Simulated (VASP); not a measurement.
Given:

HgSe is taken in the cubic space group F-43m (No. 216), the zinc blende structure, Pearson symbol cF8. Conventional cell: a = b = c = 6.2732 Å, α = β = γ = 90.00°. Hg on 4a sees 4 Se at 2.716 Å (tetrahedral). Se on 4d sees 4 Hg at 2.716 Å (tetrahedral). (Neighbours: up to the widest gap in distance over summed covalent radii, below 1.35, at either atom; cation-cation and far metal-metal contacts left out.)
(The calculation used a cell of 2 atoms; values per cell refer to that cell.)

Calculation: PW91 GGA, VASP's PBE PAW potentials (set 64) (plane waves; VASP). Run with 520 eV cut-off, 10×10×10 Γ-centred mesh, first-order Methfessel-Paxton smearing of 0.10 eV, potentials Hg Se.

Give the energy at these volumes per atom, relative to the lowest: 28.98, 29.91, 30.83, 31.76, 32.68 Å³.

17.3, 4.2, 0.0, 3.3, 12.9 meV/atom. A third-order Birch-Murnaghan fit gives B0 = 42.9 GPa and B0′ = 5.1.

Measured: bulk modulus 50.0 GPa (computed value off by -14.2 %), as given by Cormac Toher et al., Physical Review Materials (2017), arXiv:1611.05714; a 6.085 Å at 293 K (computed value off by +3.1 %), as given by Cardona et al., (2009), arXiv:0908.2634. The calculation is for a static lattice, while the measured bulk modulus, a hold thermal and zero-point effects, which are part of the difference.

The compound is HgSe in the zinc blende structure. It was relaxed first, which changed the volume by +10 %.
